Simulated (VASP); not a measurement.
# LuTlS2 (R-3m) in VASP: single point with PBEsol

Aim: the single point of LuTlS2 with PBEsol.

All numbers are computed with VASP 6.6.1; they aren't measurements. Logs are shortened: lines on timing, memory, paths and dates and some standing lists are left out, and cuts for length are marked.

### 1 The cell of the first run

It takes space group R-3m (No. 166, trigonal). The conventional cell has a = 3.872 Å, b = 3.872 Å, c = 22.187 Å, α = 90.00°, β = 90.00°, γ = 120.00°. Within 3.5 Å of Lu (site symmetry -3m) lie 6 S at 2.67 Å. Within 4.4 Å of Tl (site symmetry -3m) lie 6 S at 3.16 Å and 6 Tl at 3.87 Å and 6 Lu at 4.32 Å. Within 3.5 Å of S (site symmetry 3m) lie 3 Lu at 2.67 Å and 3 Tl at 3.16 Å.

### 2 Single point, PBEsol

File INCAR:

```
PREC = Accurate
ENCUT = 520
EDIFF = 1E-7
ISMEAR = -1
SIGMA = 0.1
LREAL = F
LASPH = T
NELM = 100
ALGO = Normal
ISIF = 2
LWAVE = F
LCHARG = T
GGA = PS
LELF = T
LVHAR = T
NBANDS = 33
```

File KPOINTS:

```
Automatic mesh
0
Gamma
  10 10 10
```

File POSCAR:

```
LuTlS2
1.0
    1.9362207067      1.1178775462      7.3956158849
   -1.9362207067      1.1178775462      7.3956158849
    0.0000000000     -2.2357550925      7.3956158849
Lu Tl S
1 1 2
Direct
    0.0000000000      0.0000000000      0.0000000000
    0.5000000000      0.5000000000      0.5000000000
    0.7325425880      0.7325425880      0.7325425880
    0.2674574120      0.2674574120      0.2674574120
```

Potentials or basis: VASP PAW PBE potentials, release 64 (Lu, Tl_d, S).

The run is started by

```
> cat potpaw_PBE.64/Lu/POTCAR potpaw_PBE.64/Tl_d/POTCAR potpaw_PBE.64/S/POTCAR > POTCAR
> mpirun -np 1 vasp_std > vasp.out
```

OUTCAR:

```text
PREC = Accurate
   ENCUT = 520
   EDIFF = 1E-7
   ISMEAR = -1
   LREAL = F
   LASPH = T
   NELM = 100
   ISIF = 2
   GGA = PS

 ion  position               nearest neighbor table
   1  0.000  0.000  0.000-   3 2.67   3 2.67   4 2.67   4 2.67   3 2.67   4 2.67
   2  0.500  0.500  0.500-   4 3.16   4 3.16   3 3.16   3 3.16   4 3.16   3 3.16
   3  0.733  0.733  0.733-   1 2.67   1 2.67   1 2.67   2 3.16   2 3.16   2 3.16
   4  0.267  0.267  0.267-   1 2.67   1 2.67   1 2.67   2 3.16   2 3.16   2 3.16

  LATTYP: Found a trigonal (rhomboedric) cell.
 ALAT       =     7.7261720891
 COS(alpha) =     0.8743938333

  Lattice vectors:

 A1 = (   1.9362207067,   1.1178775462,   7.3956158849)
 A2 = (  -1.9362207067,   1.1178775462,   7.3956158849)
 A3 = (   0.0000000000,  -2.2357550925,   7.3956158849)

Analysis of symmetry for initial positions (statically):
=====================================================================
 Subroutine PRICEL returns:
 Original cell was already a primitive cell.

 Routine SETGRP: Setting up the symmetry group for a
 trigonal (rhombohedral) supercell.

 Subroutine GETGRP returns: Found 12 space group operations
 (whereof 12 operations were pure point group operations)
 out of a pool of 12 trial point group operations.

The static configuration has the point symmetry D_3d.

Analysis of symmetry for dynamics (positions and initial velocities):
=====================================================================
 Subroutine PRICEL returns:
 Original cell was already a primitive cell.

 Routine SETGRP: Setting up the symmetry group for a
 trigonal (rhombohedral) supercell.

 Subroutine GETGRP returns: Found 12 space group operations
 (whereof 12 operations were pure point group operations)
 out of a pool of 12 trial point group operations.

The dynamic configuration has the point symmetry D_3d.

 Subroutine INISYM returns: Found 12 space group operations
 (whereof 12 operations are pure point group operations),
 and found     1 'primitive' translations

----------------------------------------------------------------------------------------

                                     Primitive cell

  volume of cell :      96.0450

  direct lattice vectors                    reciprocal lattice vectors
     1.936220707  1.117877546  7.395615885     0.258235024  0.149092060  0.045071748
    -1.936220707  1.117877546  7.395615885    -0.258235024  0.149092060  0.045071748
     0.000000000 -2.235755092  7.395615885     0.000000000 -0.298184121  0.045071748

  length of vectors
     7.726172089  7.726172089  7.726172089     0.301571272  0.301571272  0.301571272

  position of ions in fractional coordinates (direct lattice)
     0.000000000  0.000000000  0.000000000
     0.500000000  0.500000000  0.500000000
     0.732542588  0.732542588  0.732542588
     0.267457412  0.267457412  0.267457412

  ion indices of the primitive-cell ions
   primitive index   ion index
                 1           1
                 2           2
                 3           3
                 4           4

----------------------------------------------------------------------------------------

 KPOINTS: Automatic mesh

Automatic generation of k-mesh.
 Grid dimensions read from file:
 generate k-points for:   10   10   10

 Generating k-lattice:

  Cartesian coordinates                     Fractional coordinates (reciprocal lattice)
     0.025823502  0.014909206  0.004507175     0.100000000 -0.000000000  0.000000000
    -0.025823502  0.014909206  0.004507175    -0.000000000  0.100000000  0.000000000
     0.000000000 -0.029818412  0.004507175     0.000000000  0.000000000  0.100000000

  Length of vectors
     0.030157127  0.030157127  0.030157127

  Shift w.r.t. Gamma in fractional coordinates (k-lattice)
     0.000000000  0.000000000  0.000000000

 Subroutine IBZKPT returns following result:
 ===========================================

 Found    116 irreducible k-points:

 Following reciprocal coordinates:
            Coordinates               Weight
  0.000000  0.000000  0.000000      1.000000
  0.100000  0.000000  0.000000      6.000000
  0.200000  0.000000  0.000000      6.000000
  0.300000 -0.000000  0.000000      6.000000
  0.400000  0.000000  0.000000      6.000000
  0.500000  0.000000  0.000000      3.000000
[... 16 lines left out ...]
  0.300000  0.300000 -0.000000      6.000000
  0.400000  0.300000  0.000000     12.000000
 [... further k-points ...]
   k-points           NKPTS =    116   k-points in BZ     NKDIM =    116   number of bands    NBANDS=     33
   number of dos      NEDOS =    301   number of ions     NIONS =      4
   total plane-waves  NPLWV = 216000
   dimension x,y,z NGX =    60 NGY =   60 NGZ =   60
   dimension x,y,z NGXF=   120 NGYF=  120 NGZF=  120
   ions per type =               1   1   2
   NGX,Y,Z   is equivalent  to a cutoff of  12.91, 12.91, 12.91 a.u.
   NGXF,Y,Z  is equivalent  to a cutoff of  25.82, 25.82, 25.82 a.u.
 SYSTEM =  unknown system
   PREC   = accura    normal or accurate (medium, high low for compatibility)
   ISTART =      0    job   : 0-new  1-cont  2-samecut
   ICHARG =      2    charge: 1-file 2-atom 10-const
   ISPIN  =      1    spin polarized calculation?
   LNONCOLLINEAR =      F non collinear calculations
   LSORBIT =      F    spin-orbit coupling
   LASPH  =      T    aspherical Exc in radial PAW
   ENCUT  =  520.0 eV  38.22 Ry    6.18 a.u.  14.37 14.37 14.37*2*pi/ulx,y,z
   NELM   =    100;   NELMIN=  2; NELMDL= -5     # of ELM steps
   EDIFF  = 0.1E-06   stopping-criterion for ELM
   LREAL  =      F    real-space projection
   EDIFFG = 0.1E-05   stopping-criterion for IOM
   NSW    =      0    number of steps for IOM
   IBRION =     -1    ionic relax: 0-MD 1-quasi-New 2-CG
   NFREE  =      0    steps in history (QN), initial steepest desc. (CG)
   ISIF   =      2    stress and relaxation
   ISYM   =      2    0-nonsym 1-usesym 2-fastsym
   POTIM  = 0.5000    time-step for ionic-motion
   TEBEG  =    0.0;   TEEND  =   0.0 temperature during run
   PSTRESS=    0.0 pullay stress
   NELECT =      50.0000    total number of electrons
   NUPDOWN=      -1.0000    fix difference up-down
   EMIN   =  10.00;   EMAX   =-10.00  energy-range for DOS
   EFERMI =   0.00;   METHOD = LEGACY
   ISMEAR =    -1;   SIGMA  =   0.10  broadening in eV -4-tet -1-fermi 0-gaus
   EFERMI_NEDOS =   21; number of points for ismear=-14 and -15
   IALGO  =     38    algorithm
   IMIX   =      4    mixing-type and parameters
     AMIX     =   0.40;   BMIX     =  1.00
     AMIX_MAG =   1.60;   BMIX_MAG =  1.00
  volume/ion in A,a.u.               =      24.01       162.04
  Fermi-wavevector in a.u.,A,eV,Ry     =   1.316962  2.488697 23.597796  1.734389
  Thomas-Fermi vector in A             =   2.447037
   LORBIT       =      0    0 simple, 1 ext, 2 COOP (PROOUT), +10 PAW based schemes
   GGA     = PS    functional components
   LHFCALC =     F    Hartree Fock is set to
   AEXX    =    0.0000 exact exchange contribution
   IVDW    =     0    specifies the selected vdW correction
   LEPSILON=     F    determine dielectric tensor
   LRPA    =     F    only Hartree local field effects (RPA)
 non-spin polarized calculation
  energy-cutoff  :      520.00
  volume of cell :       96.04
 maximum number of plane-waves:      2608
 NGX is ok and might be reduce to    60
   NGX = 29   NGY = 29   NGZ = 29

 number of electron      49.9999996 magnetization

 Free energy of the ion-electron system (eV)
  ---------------------------------------------------
  ext. energy  EPLUGINS =         0.00000000
  ---------------------------------------------------
  free energy    TOTEN  =       -22.16245542 eV

  energy without entropy =      -22.16231083  energy(sigma->0) =      -22.16238313

 E-fermi :   4.8151     XC(G=0): -10.2129

 val. band max:        4.4129752672   @ k =   0.5000   0.5000   0.5000
 cond. band min:       5.4452542553   @ k =   0.5000   0.5000  -0.0000
 fundamental gap:      1.0322789880
 Fermi energy:         4.8150559970

 k-point     1 :       0.0000    0.0000    0.0000
  band No.  band energies     occupation
      1     -51.5268      2.00000
      2     -22.2825      2.00000
      3     -22.1630      2.00000
      4     -22.1630      2.00000
      5      -8.8449      2.00000
      6      -7.7478      2.00000
[... 25 lines left out ...]
     32      10.3509      0.00000
     33      10.3733      0.00000

 k-point     2 :       0.1000    0.0000    0.0000
  band No.  band energies     occupation
      1     -51.5264      2.00000
      2     -22.2791      2.00000
      3     -22.1794      2.00000
      4     -22.1666      2.00000
      5      -8.7551      2.00000
      6      -7.7702      2.00000
[... 25 lines left out ...]
     32      10.3683      0.00000
     33      10.7625      0.00000

 k-point     3 :       0.2000    0.0000    0.0000
  band No.  band energies     occupation
      1     -51.5253      2.00000
      2     -22.2701      2.00000
      3     -22.2217      2.00000
      4     -22.1757      2.00000
      5      -8.5142      2.00000
      6      -7.8140      2.00000
[... 25 lines left out ...]
     32      10.4601      0.00000
     33      11.1666      0.00000

 k-point     4 :       0.3000   -0.0000    0.0000
  band No.  band energies     occupation
      1     -51.5240      2.00000
      2     -22.2748      2.00000
      3     -22.2573      2.00000
      4     -22.1870      2.00000
      5      -8.2097      2.00000
      6      -7.8415      2.00000
[... 673 lines left out ...]
     32      10.0636      0.00000
     33      11.2760      0.00000

 k-point    23 :       0.3000    0.3000   -0.0000
  band No.  band energies     occupation
      1     -51.5239      2.00000
      2     -22.2748      2.00000
      3     -22.2573      2.00000
      4     -22.1870      2.00000
      5      -8.1670      2.00000
      6      -7.8949      2.00000
[... 25 lines left out ...]
     32      10.3073      0.00000
     33      11.3298      0.00000

 k-point    24 :       0.4000    0.3000    0.0000
  band No.  band energies     occupation
      1     -51.5232      2.00000
      2     -22.2953      2.00000
      3     -22.2521      2.00000
      4     -22.2005      2.00000
      5      -8.0362      2.00000
      6      -7.8455      2.00000
[... 25 lines left out ...]
     32      10.5543      0.00000
     33      10.9329      0.00000

 [... further k-points ...]

------------------------ aborting loop because EDIFF is reached ----------------------------------------

  FORCE on cell =-STRESS in cart. coord.  units (eV):
  Direction    XX          YY          ZZ          XY          YZ          ZX
  --------------------------------------------------------------------------------------
  -------------------------------------------------------------------------------------
  Total        0.0746901      0.0746901      0.0552628      0.0000000     -0.0000000      0.0000000
  in kB        1.2459456      1.2459456      0.9218689      0.0000000     -0.0000000      0.0000000
  external PRESSURE =       1.1379200 kB  Pullay stress =       0.0000000 kB

 VOLUME and BASIS-vectors are now :
 -----------------------------------------------------------------------------
  energy-cutoff  :      520.00
  volume of cell :       96.04
      direct lattice vectors                 reciprocal lattice vectors
     1.936220707  1.117877546  7.395615885     0.258235024  0.149092060  0.045071748
    -1.936220707  1.117877546  7.395615885    -0.258235024  0.149092060  0.045071748
     0.000000000 -2.235755092  7.395615885     0.000000000 -0.298184121  0.045071748

 POSITION                                       TOTAL-FORCE (eV/Angst)
 -----------------------------------------------------------------------------------
      0.00000      0.00000      0.00000         0.000000     -0.000000     -0.000000
      0.00000     -0.00000     11.09342         0.000000     -0.000000     -0.000000
      0.00000     -0.00000     16.25281         0.000000     -0.000000      0.032638
      0.00000     -0.00000      5.93404         0.000000      0.000000     -0.032638
 -----------------------------------------------------------------------------------
    total drift:                                0.000000     -0.000000      0.000000

  FREE ENERGIE OF THE ION-ELECTRON SYSTEM (eV)
  ---------------------------------------------------
  free  energy   TOTEN  =       -22.1624554243 eV

  energy  without entropy=      -22.1623108258  energy(sigma->0) =      -22.16238313
```

It took 27 min on 1 thread of AMD EPYC 7R13 (Zen 3), shared host; peak memory 0.69 GiB.

What came out:

```
Free energy            : -22.1625 eV
Pressure               : 0.1 GPa
Largest force          : 0.033 eV/Å
Band gap on the k mesh : 1.03 eV (least direct gap 2.28 eV)
```

Forces in eV/Å, atoms in the order of the input:
```
Lu   0.000  0.000  0.000
Tl   0.000  0.000  0.000
S    0.000  0.000  0.033
S    0.000  0.000 -0.033
```

Levels at points of the mesh, in eV from the valence-band top:
| k point | band 21 | band 22 | band 23 | band 24 | band 25 | band 26 | band 27 | band 28 | band 29 | band 30 |
| --- | --- | --- | --- | --- | --- | --- | --- | --- | --- | --- |
| (0.00, 0.00, 0.00) | -2.84 | -2.58 | -2.23 | -1.15 | -1.15 | 2.65 | 2.65 | 2.81 | 3.49 | 5.32 |
| (0.50, 0.00, 0.00) | -3.68 | -3.15 | -2.85 | -1.90 | -1.02 | 1.38 | 1.60 | 3.04 | 3.95 | 4.87 |
| (0.50, 0.50, 0.00) | -3.22 | -2.75 | -2.68 | -2.61 | -2.13 | 1.03 | 1.42 | 4.25 | 4.55 | 4.55 |
| (0.50, 0.50, 0.50) | -2.88 | -2.88 | -1.06 | -1.06 | 0.00 | 2.28 | 2.62 | 2.62 | 3.38 | 4.61 |

Caveat: the PAW data sets were made with another functional, which shifts forces and pressure a little; spin-orbit coupling is left out, which moves the levels of the heavy elements. A k mesh can miss the band edges.
